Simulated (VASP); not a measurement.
# How number of MPI ranks and smearing change a VASP run on Cr2O3 (Eskolaite), part 2 of 4

How sensitive are energy, pressure and forces of Cr2O3 (Eskolaite) to the number of MPI ranks and smearing? The series runs use PBEsol. The start is a cell from a database of measured crystal structures.

VASP 6.6.1; PBEsol, spin-polarised from a ferromagnetic start; plane waves and PAW (Cr_pv, O).

Still holding for the runs below: The magnetic state follows from one typed start and may not be the lowest. Experiment finds antiferromagnetic order in this phase (a transition is listed at 307 K, arxiv:2307.11956), so this ferromagnetic run describes another state.

So far. Step 4 (Number of MPI ranks: 4 ranks): Against the first of the series the energy stays within 0.01 meV an atom and the pressure within 0.01 GPa, after 16 cycles in 35 s.

### Step 5. Number of MPI ranks: 8 ranks

Input file INCAR:

```
SYSTEM = Cr2O3
PREC = Accurate
ENCUT = 520
EDIFF = 1E-06
NELM = 100
ISMEAR = -1
SIGMA = 0.05
LREAL = .FALSE.
ALGO = Normal
GGA = PS
NBANDS = 64
ISPIN = 2
MAGMOM = 3 3 3 3 0 0 0 0 0 0
LASPH = .TRUE.
LMAXMIX = 4
LORBIT = 11
LWAVE = .FALSE.
LCHARG = .FALSE.
KPAR = 8
ISIF = 2
```

Input file POSCAR:

```
Cr2O3
1.0
    2.4785000000      1.4309626422      4.5307666667
   -2.4785000000      1.4309626422      4.5307666667
    0.0000000000     -2.8619252844      4.5307666667
Cr O
4 6
Direct
    0.3474800000      0.3474800000      0.3474800000
    0.1525200000      0.1525200000      0.1525200000
    0.6525200000      0.6525200000      0.6525200000
    0.8474800000      0.8474800000      0.8474800000
    0.5558000000      0.9442000000      0.2500000000
    0.2500000000      0.5558000000      0.9442000000
    0.9442000000      0.2500000000      0.5558000000
    0.4442000000      0.0558000000      0.7500000000
    0.7500000000      0.4442000000      0.0558000000
    0.0558000000      0.7500000000      0.4442000000
```

Input file KPOINTS:

```
Automatic mesh
0
Gamma
5 5 5
0 0 0
```

The projector-augmented-wave data sets are Cr_pv and O (PBE family, release 64).

On the command line:

```
$ mpirun -np 8 vasp_std
```

The log of the run:

```text
[banner, memory and clock lines left out]
running    8 mpi-ranks, on    1 nodes
[...]
|                                                                             |
|           W    W    AA    RRRRR   N    N  II  N    N   GGGG   !!!           |
|           W    W   A  A   R    R  NN   N  II  NN   N  G    G  !!!           |
|           W    W  A    A  R    R  N N  N  II  N N  N  G       !!!           |
|           W WW W  AAAAAA  RRRRR   N  N N  II  N  N N  G  GGG   !            |
|           WW  WW  A    A  R   R   N   NN  II  N   NN  G    G                |
|           W    W  A    A  R    R  N    N  II  N    N   GGGG   !!!           |
|                                                                             |
|     For optimal performance we recommend to set                             |
|       NCORE = 2 up to number-of-cores-per-socket                            |
|     NCORE specifies how many cores store one orbital (NPAR=cpu/NCORE).      |
|     This setting can greatly improve the performance of VASP for DFT.       |
[...]
|     yet).                                                                   |
|                                                                             |

 [... a notice as in an earlier step ...]

 LDA part: xc-table for (Slater+PW92), standard interpolation
 POSCAR, INCAR and KPOINTS ok, starting setup
[...]
entering main loop
       N       E                     dE             d eps       ncg     rms          rms(c)
[... 5 cycles as in an earlier step ...]
DAV:   6    -0.931550516019E+02    0.14886E+02   -0.84174E+01  6128   0.639E+01    0.262E+01
[... 1 cycle as in an earlier step ...]
DAV:   8    -0.916996740134E+02   -0.10642E+00   -0.19760E+00  5352   0.619E+00    0.108E+01
[... 1 cycle as in an earlier step ...]
DAV:  10    -0.915996694761E+02   -0.44604E-03   -0.34222E-01  5696   0.520E+00    0.196E+00
[... 2 cycles as in an earlier step ...]
DAV:  13    -0.916035084288E+02   -0.69304E-04   -0.36188E-04  5368   0.110E-01    0.509E-02
DAV:  14    -0.916035036192E+02    0.48096E-05   -0.38472E-05  5408   0.353E-02    0.269E-02
DAV:  15    -0.916035072915E+02   -0.36723E-05   -0.34447E-06  4688   0.100E-02    0.644E-03
DAV:  16    -0.916035077579E+02   -0.46641E-06   -0.34605E-07  3304   0.381E-03
   1 F= -.91603508E+02 E0= -.91603218E+02  d E =-.578880E-03  mag=    11.9984
```

Wall time 32 s (8 MPI ranks of Intel Xeon 6975P-C (Granite Rapids), shared host); peak memory 3.1 GiB; 3.3 min of CPU time.

From OUTCAR (step 5):

```text
  Total       -0.6021395     -0.6021395     -0.2937456     -0.0000000      0.0000000      0.0000000
  in kB      -10.0061626    -10.0061626     -4.8813704     -0.0000000      0.0000000      0.0000000
  external PRESSURE =      -8.2978985 kB  Pullay stress =       0.0000000 kB

 POSITION                                       TOTAL-FORCE (eV/Angst)
 -----------------------------------------------------------------------------------
      0.00000      0.00000      4.72305        -0.000000      0.000000      0.586254
      0.00000      0.00000      2.07310        -0.000000      0.000000     -0.586254
      0.00000      0.00000      8.86925        -0.000000     -0.000000     -0.586254
      0.00000      0.00000     11.51920        -0.000000      0.000000      0.586254
     -0.96265      1.43096      7.92884        -0.228906      0.000000      0.000000
     -0.75793     -1.54916      7.92884         0.114453     -0.198239      0.000000
      1.72057      0.11820      7.92884         0.114453      0.198239      0.000000
      0.96265     -1.43096      5.66346         0.228906     -0.000000      0.000000
      0.75793      1.54916      5.66346        -0.114453      0.198239      0.000000
     -1.72057     -0.11820      5.66346        -0.114453     -0.198239      0.000000
 -----------------------------------------------------------------------------------
    total drift:                               -0.000000     -0.000000      0.000000

  FREE ENERGIE OF THE ION-ELECTRON SYSTEM (eV)
  ---------------------------------------------------
  free  energy   TOTEN  =       -91.6035077579 eV

[... 4 parts as in an earlier step ...]

[... 1 further part left out ...]
[key lines of the parts left out:]
E-fermi :   7.6223
```

Against the first of the series the energy stays within 0.01 meV an atom and the pressure within 0.01 GPa, after 16 cycles in 32 s.

### Step 6. The number of MPI ranks series as a table

This step: convergence of PBEsol results with the layout; plane waves and PAW (VASP 6.6.1).

This step runs nothing: it gathers the runs above.

Differences are taken from the run with 1 ranks. Results of the series, by row:

| setting | status | energy less the reference (meV/atom) | pressure (GPa) | largest force difference (meV/Å) | gap (eV) | moment (μB) | SCF cycles | wall time (s) |
| --- | --- | --- | --- | --- | --- | --- | --- | --- |
| 1 ranks | converged | 0 | -0.8298 | 0 | 0.4586 | 12 | 16 | 112 |
| 2 ranks | converged | 0 | -0.8298 | 0 | 0.4586 | 12 | 16 | 62 |
| 4 ranks | converged | 0 | -0.8298 | 0 | 0.4586 | 12 | 16 | 35 |
| 8 ranks | converged | 0 | -0.8298 | 0 | 0.4586 | 12 | 16 | 32 |

### Step 7. Smearing: ISMEAR = -1, SIGMA = 0.01

This step: PBEsol, spin-polarised from a ferromagnetic start; plane waves and PAW (Cr_pv, O) (VASP 6.6.1).

With a gap, smearing should do nothing until its tail reaches across the gap.

Edit INCAR of step 5 so:

```diff
@@ -6,3 +6,3 @@
 ISMEAR = -1
-SIGMA = 0.05
+SIGMA = 0.01
 LREAL = .FALSE.
```

POSCAR is that of step 5.

KPOINTS is that of step 5.

On the command line:

```
$ mpirun -np 8 vasp_std
```

The log of the run:

```text
[banner, memory and clock lines left out]
running    8 mpi-ranks, on    1 nodes
 distrk:  each k-point on    1 cores,    8 groups
 distr:  one band on    1 cores,    1 groups

 POSCAR found type information on POSCAR CrO
 POSCAR found :  2 types and      10 ions
 [... a notice as in an earlier step ...]

 [... a notice as in an earlier step ...]

 LDA part: xc-table for (Slater+PW92), standard interpolation
 POSCAR, INCAR and KPOINTS ok, starting setup
 FFT: planning ... GRIDC
 FFT: planning ... GRID_SOFT
 FFT: planning ... GRID
 WAVECAR not read
 entering main loop
       N       E                     dE             d eps       ncg     rms          rms(c)
DAV:   1     0.113994427263E+04    0.11399E+04   -0.44068E+04  4984   0.152E+03
DAV:   2     0.794311896010E+01   -0.11320E+04   -0.10391E+04  4968   0.481E+02
DAV:   3    -0.105093973290E+03   -0.11304E+03   -0.10911E+03  5320   0.163E+02
DAV:   4    -0.107939506374E+03   -0.28455E+01   -0.28280E+01  5480   0.268E+01
DAV:   5    -0.108006678597E+03   -0.67172E-01   -0.67083E-01  6992   0.344E+00    0.448E+01
DAV:   6    -0.931337103584E+02    0.14873E+02   -0.84737E+01  6112   0.641E+01    0.264E+01
DAV:   7    -0.915545376290E+02    0.15792E+01   -0.18367E+01  5912   0.377E+01    0.188E+01
DAV:   8    -0.916975795138E+02   -0.14304E+00   -0.20096E+00  5352   0.631E+00    0.109E+01
DAV:   9    -0.915884815456E+02    0.10910E+00   -0.52894E-01  6152   0.556E+00    0.338E+00
DAV:  11    -0.916026101904E+02   -0.26083E-02   -0.36916E-02  5504   0.155E+00    0.378E-01
DAV:  12    -0.916033104782E+02   -0.70029E-03   -0.28054E-03  5664   0.399E-01    0.187E-01
DAV:  13    -0.916034220603E+02   -0.11158E-03   -0.41235E-04  5400   0.142E-01    0.480E-02
DAV:  14    -0.916034178400E+02    0.42203E-05   -0.49239E-05  5416   0.472E-02    0.248E-02
DAV:  15    -0.916034210712E+02   -0.32312E-05   -0.52226E-06  4888   0.128E-02    0.476E-03
DAV:  16    -0.916034212933E+02   -0.22214E-06   -0.36555E-07  3272   0.419E-03
   1 F= -.91603421E+02 E0= -.91603421E+02  d E =-.228484E-11  mag=    12.0001
```

It took 32 s on 8 MPI ranks; peak memory 3 GiB; 3.3 min of CPU time.

OUTCAR, selected parts (step 7):

```text
   NELECT =      84.0000    total number of electrons

 E-fermi :   7.6399

 spin component 1
 k-point     1 :       0.0000    0.0000    0.0000
  band No.  band energies     occupation
    ...
     44       6.2188      1.00000
     45       6.9895      1.00000
     46       7.0755      1.00000
     47       7.0755      1.00000
     48       7.4339      1.00000
     49       8.5074      0.00000
     50       8.5074      0.00000
     51       8.5877      0.00000
     52       8.5877      0.00000
     53      10.1561      0.00000
    ...

 k-point     2 :       0.2000    0.0000    0.0000
  band No.  band energies     occupation
    ...
     44       6.3788      1.00000
     45       6.9333      1.00000
     46       6.9396      1.00000
     47       7.0171      1.00000
     48       7.3787      1.00000
     49       8.5631      0.00000
     50       8.5869      0.00000
     51       8.6856      0.00000
     52       8.8605      0.00000
     53       9.9523      0.00000
    ...

  Total       -0.5943007     -0.5943007     -0.2826518      0.0000000     -0.0000000      0.0000000
  in kB       -9.8758991     -9.8758991     -4.6970178      0.0000000     -0.0000000      0.0000000
  external PRESSURE =      -8.1496053 kB  Pullay stress =       0.0000000 kB

 POSITION                                       TOTAL-FORCE (eV/Angst)
 -----------------------------------------------------------------------------------
      0.00000      0.00000      4.72305         0.000000      0.000000      0.587199
      0.00000      0.00000      2.07310         0.000000      0.000000     -0.587199
      0.00000      0.00000      8.86925         0.000000      0.000000     -0.587199
      0.00000      0.00000     11.51920         0.000000      0.000000      0.587199
     -0.96265      1.43096      7.92884        -0.229312     -0.000000     -0.000000
     -0.75793     -1.54916      7.92884         0.114656     -0.198590     -0.000000
      1.72057      0.11820      7.92884         0.114656      0.198590     -0.000000
      0.96265     -1.43096      5.66346         0.229312      0.000000     -0.000000
      0.75793      1.54916      5.66346        -0.114656      0.198590     -0.000000
     -1.72057     -0.11820      5.66346        -0.114656     -0.198590     -0.000000
 -----------------------------------------------------------------------------------
    total drift:                               -0.000000     -0.000000      0.000000

  FREE ENERGIE OF THE ION-ELECTRON SYSTEM (eV)
  ---------------------------------------------------
  free  energy   TOTEN  =       -91.6034212933 eV

  energy  without entropy=      -91.6034212933  energy(sigma->0) =      -91.60342129

 magnetization (x)
# of ion       s       p       d       tot
------------------------------------------
    1        0.023   0.032   2.809   2.865
    2        0.023   0.032   2.809   2.865
    3        0.023   0.032   2.809   2.865
    4        0.023   0.032   2.809   2.865
    5       -0.002  -0.007   0.000  -0.009
    6       -0.002  -0.007   0.000  -0.009
    7       -0.002  -0.007   0.000  -0.009
    8       -0.002  -0.007   0.000  -0.009
    9       -0.002  -0.007   0.000  -0.009
   10       -0.002  -0.007   0.000  -0.009
--------------------------------------------------
tot          0.080   0.090  11.237  11.407

[... 10 parts as in an earlier step ...]

[... 12 further parts left out ...]
```

This step gave:

```
free energy (TOTEN)            : -91.6034 eV
Fermi energy                   : 7.640 eV
pressure                       : -0.8150 GPa
gap on the k-mesh              : 0.4591 eV
least direct gap on the k-mesh : 0.6400 eV
```

The series starts at -9.1603 eV an atom and -0.81 GPa, after 16 cycles in 32 s. The entropy term T·S comes to 0.00 meV an atom in size.

### Step 8. Smearing: ISMEAR = -1, SIGMA = 0.05

Edit INCAR of step 7 so:

```diff
@@ -6,3 +6,3 @@
 ISMEAR = -1
-SIGMA = 0.01
+SIGMA = 0.05
 LREAL = .FALSE.
```

POSCAR is that of step 7.

KPOINTS is that of step 7.

On the command line:

```
$ mpirun -np 8 vasp_std
```

The log of the run:

```text
[... set-up lines as in an earlier step ...]
 entering main loop
       N       E                     dE             d eps       ncg     rms          rms(c)
[... 16 cycles as in an earlier step ...]
   1 F= -.91603508E+02 E0= -.91603218E+02  d E =-.578880E-03  mag=    11.9984
```

Wall time 32 s (8 MPI ranks); peak memory 3.1 GiB; 3.3 min of CPU time.

From OUTCAR (step 8):

```text
[... 7 parts as in an earlier step ...]

[... 1 further part left out ...]
[key lines of the parts left out:]
E-fermi :   7.6223
```

Against the run before the energy at zero width moves by +0.02 meV an atom and the pressure by -0.01 GPa, after 16 cycles in 32 s. The entropy term T·S comes to 0.06 meV an atom in size.

### Step 9. Smearing: ISMEAR = -1, SIGMA = 0.1

Edit INCAR of step 8 so:

```diff
@@ -6,3 +6,3 @@
 ISMEAR = -1
-SIGMA = 0.05
+SIGMA = 0.1
 LREAL = .FALSE.
```

POSCAR is that of step 8.

KPOINTS is that of step 8.

On the command line:

```
$ mpirun -np 8 vasp_std
```

The log of the run:

```text
[... set-up lines as in an earlier step ...]
 entering main loop
       N       E                     dE             d eps       ncg     rms          rms(c)
DAV:   1     0.113987435942E+04    0.11399E+04   -0.44068E+04  4984   0.152E+03
DAV:   2     0.785706812326E+01   -0.11320E+04   -0.10391E+04  4968   0.481E+02
DAV:   3    -0.105225426842E+03   -0.11308E+03   -0.10910E+03  5320   0.163E+02
DAV:   4    -0.108072227503E+03   -0.28468E+01   -0.28288E+01  5480   0.267E+01
[...]
DAV:  15    -0.916076628877E+02   -0.65717E-05   -0.75355E-06  4928   0.198E-02    0.155E-02
DAV:  16    -0.916076645952E+02   -0.17075E-05   -0.30552E-06  4448   0.956E-03    0.399E-03
DAV:  17    -0.916076647473E+02   -0.15207E-06   -0.53544E-07  3152   0.350E-03
   1 F= -.91607665E+02 E0= -.91597448E+02  d E =-.204342E-01  mag=    11.9578
```

Wall time 34 s (8 MPI ranks); peak memory 3.1 GiB; 3.5 min of CPU time.

From OUTCAR (step 9):

```text
  Total       -0.6616815     -0.6616815     -0.3948732      0.0000000     -0.0000000      0.0000000
  in kB      -10.9956123    -10.9956123     -6.5618764      0.0000000     -0.0000000      0.0000000
  external PRESSURE =      -9.5177004 kB  Pullay stress =       0.0000000 kB

 POSITION                                       TOTAL-FORCE (eV/Angst)
 -----------------------------------------------------------------------------------
      0.00000      0.00000      4.72305         0.000000      0.000000      0.568426
      0.00000      0.00000      2.07310         0.000000      0.000000     -0.568426
      0.00000      0.00000      8.86925         0.000000      0.000000     -0.568426
      0.00000      0.00000     11.51920         0.000000      0.000000      0.568426
     -0.96265      1.43096      7.92884        -0.220671      0.000000     -0.000000
     -0.75793     -1.54916      7.92884         0.110335     -0.191107      0.000000
      1.72057      0.11820      7.92884         0.110335      0.191107      0.000000
      0.96265     -1.43096      5.66346         0.220671      0.000000     -0.000000
      0.75793      1.54916      5.66346        -0.110335      0.191107      0.000000
     -1.72057     -0.11820      5.66346        -0.110335     -0.191107      0.000000
 -----------------------------------------------------------------------------------
    total drift:                               -0.000000     -0.000000      0.000000

  FREE ENERGIE OF THE ION-ELECTRON SYSTEM (eV)
  ---------------------------------------------------
  free  energy   TOTEN  =       -91.6076647473 eV

  energy  without entropy=      -91.5872305224  energy(sigma->0) =      -91.59744763

 magnetization (x)
# of ion       s       p       d       tot
------------------------------------------
    1        0.023   0.032   2.800   2.855
    2        0.023   0.032   2.800   2.855
    3        0.023   0.032   2.800   2.855
    4        0.023   0.032   2.800   2.855
    5       -0.002  -0.007   0.000  -0.009
    6       -0.002  -0.007   0.000  -0.009
    7       -0.002  -0.007   0.000  -0.009
    8       -0.002  -0.007   0.000  -0.009
    9       -0.002  -0.007   0.000  -0.009
   10       -0.002  -0.007   0.000  -0.009
--------------------------------------------------
tot          0.079   0.089  11.200  11.368

[... 2 parts as in an earlier step ...]

[... 1 further part left out ...]
[key lines of the parts left out:]
E-fermi :   7.6067
```

Against the run before the energy at zero width moves by +0.58 meV an atom and the pressure by -0.12 GPa, after 17 cycles in 34 s. The entropy term T·S comes to 2.04 meV an atom in size.

### Step 10. Smearing: ISMEAR = -1, SIGMA = 0.2

Edit INCAR of step 9 so:

```diff
@@ -6,3 +6,3 @@
 ISMEAR = -1
-SIGMA = 0.1
+SIGMA = 0.2
 LREAL = .FALSE.
```

POSCAR is that of step 9.

KPOINTS is that of step 9.

On the command line:

```
$ mpirun -np 8 vasp_std
```

The log of the run:

```text
[... set-up lines as in an earlier step ...]
 entering main loop
       N       E                     dE             d eps       ncg     rms          rms(c)
DAV:   1     0.113967615914E+04    0.11397E+04   -0.44068E+04  4984   0.152E+03
DAV:   2     0.758108330248E+01   -0.11321E+04   -0.10394E+04  4968   0.481E+02
DAV:   3    -0.105557174550E+03   -0.11314E+03   -0.10912E+03  5320   0.163E+02
DAV:   4    -0.108406942359E+03   -0.28498E+01   -0.28314E+01  5480   0.268E+01
[...]
DAV:  15    -0.916863997768E+02   -0.64471E-05   -0.49975E-05  6016   0.398E-02    0.256E-02
DAV:  16    -0.916864027013E+02   -0.29245E-05   -0.10181E-05  5288   0.192E-02    0.125E-02
DAV:  17    -0.916864024602E+02    0.24107E-06   -0.31018E-06  4088   0.792E-03
   1 F= -.91686402E+02 E0= -.91528024E+02  d E =-.316757E+00  mag=    11.5992
```

It took 34 s on 8 MPI ranks; peak memory 3.1 GiB; 3.5 min of CPU time.

From OUTCAR (step 10):

```text
  Total       -1.2218906     -1.2218906     -0.9942940      0.0000000      0.0000000     -0.0000000
  in kB      -20.3049885    -20.3049885    -16.5228613      0.0000000      0.0000000     -0.0000000
  external PRESSURE =     -19.0442794 kB  Pullay stress =       0.0000000 kB

 POSITION                                       TOTAL-FORCE (eV/Angst)
 -----------------------------------------------------------------------------------
      0.00000      0.00000      4.72305         0.000000     -0.000000      0.463529
      0.00000      0.00000      2.07310         0.000000      0.000000     -0.463529
      0.00000      0.00000      8.86925         0.000000      0.000000     -0.463529
      0.00000      0.00000     11.51920         0.000000      0.000000      0.463529
     -0.96265      1.43096      7.92884        -0.159285     -0.000000     -0.000000
     -0.75793     -1.54916      7.92884         0.079643     -0.137945     -0.000000
      1.72057      0.11820      7.92884         0.079643      0.137945     -0.000000
      0.96265     -1.43096      5.66346         0.159285      0.000000     -0.000000
      0.75793      1.54916      5.66346        -0.079643      0.137945     -0.000000
     -1.72057     -0.11820      5.66346        -0.079643     -0.137945     -0.000000
 -----------------------------------------------------------------------------------
    total drift:                               -0.000000     -0.000000      0.000000

  FREE ENERGIE OF THE ION-ELECTRON SYSTEM (eV)
  ---------------------------------------------------
  free  energy   TOTEN  =       -91.6864024602 eV

  energy  without entropy=      -91.3696455673  energy(sigma->0) =      -91.52802401

 magnetization (x)
# of ion       s       p       d       tot
------------------------------------------
    1        0.022   0.031   2.721   2.774
    2        0.022   0.031   2.721   2.774
    3        0.022   0.031   2.721   2.774
    4        0.022   0.031   2.721   2.774
    5       -0.002  -0.008   0.000  -0.010
    6       -0.002  -0.008   0.000  -0.010
    7       -0.002  -0.008   0.000  -0.010
    8       -0.002  -0.008   0.000  -0.010
    9       -0.002  -0.008   0.000  -0.010
   10       -0.002  -0.008   0.000  -0.010
--------------------------------------------------
tot          0.078   0.075  10.884  11.037

[... 2 parts as in an earlier step ...]

[... 1 further part left out ...]
[key lines of the parts left out:]
E-fermi :   7.6045
```

Against the run before the energy at zero width moves by +6.94 meV an atom and the pressure by -0.95 GPa, after 17 cycles in 34 s. The entropy term T·S comes to 31.68 meV an atom in size.

(Continued in part 3 of 4.)

[Lines on the potential files, build, host, timing and source positions are cut from VASP's logs without a mark.]

[Logs are printed without paths, hosts, clocks, repeated set-up lines and the standing remarks that a program may print on its own settings, such as how far it seeks lower states.]

[Hosts, paths, dates, database ids (printed as entryN), source tags and the programs' standing remarks are cut or masked in the printed files.]

[A measured line is paired with the nearest computed mode of its activity, which favours agreement.]

[In band tables of VASP the shares of atoms and orbitals are scaled to a sum of 1 inside the atoms' spheres.]
